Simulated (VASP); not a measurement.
The cell holds one W (bcc) (100) slab, with vacuum along c, ions free to move until forces fall under 0.03 eV/Å, no reconstruction beyond this cell, dipole correction on.

Given:

```xyz
10
Lattice="3.1872 0.0000 0.0000 0.0000 3.1872 0.0000 0.0000 0.0000 31.0649" Properties=species:S:1:pos:R:3 pbc="T T T"
W      1.5936     0.0000     8.5383
W      0.0000     1.5936     9.9429
W      1.5936     3.1872    11.5686
W      0.0000     1.5936    13.1509
W      1.5936     0.0000    14.7439
W      0.0000     1.5936    16.3210
W      1.5936     3.1872    17.9140
W      0.0000     1.5936    19.4963
W      1.5936     0.0000    21.1220
W      0.0000     1.5936    22.5266
```

These are PBE GGA, VASP's PBE PAW potentials (set 64) (plane waves; VASP 6.6.1) values and carry that method's errors. Run with 400 eV cut-off, 9×9×1 Γ-centred mesh, first-order Methfessel-Paxton smearing of 0.10 eV, potentials W_sv.

Slab and bulk use different k-meshes, so the surface energy is good to a few per cent at best. Unless said otherwise, spin-orbit coupling is left out, though it shifts the bands of the heavy elements here.

Task: Predict its surface energy, work function, band gap (on the k-mesh).

Result: 
```yaml
surface_energy: 3.97 J/m²
work_function: 4.13 eV
band gap (on the k-mesh): none (metal, semimetal or under 0.01 eV)
```

Measured: work function 4.65 eV (computed value off by -0.52 eV), as given by Richard Tran et al., Surface Science (2019), arXiv:1902.07811.

The cell is a thin slab with vacuum, built from W (bcc): (100) face.
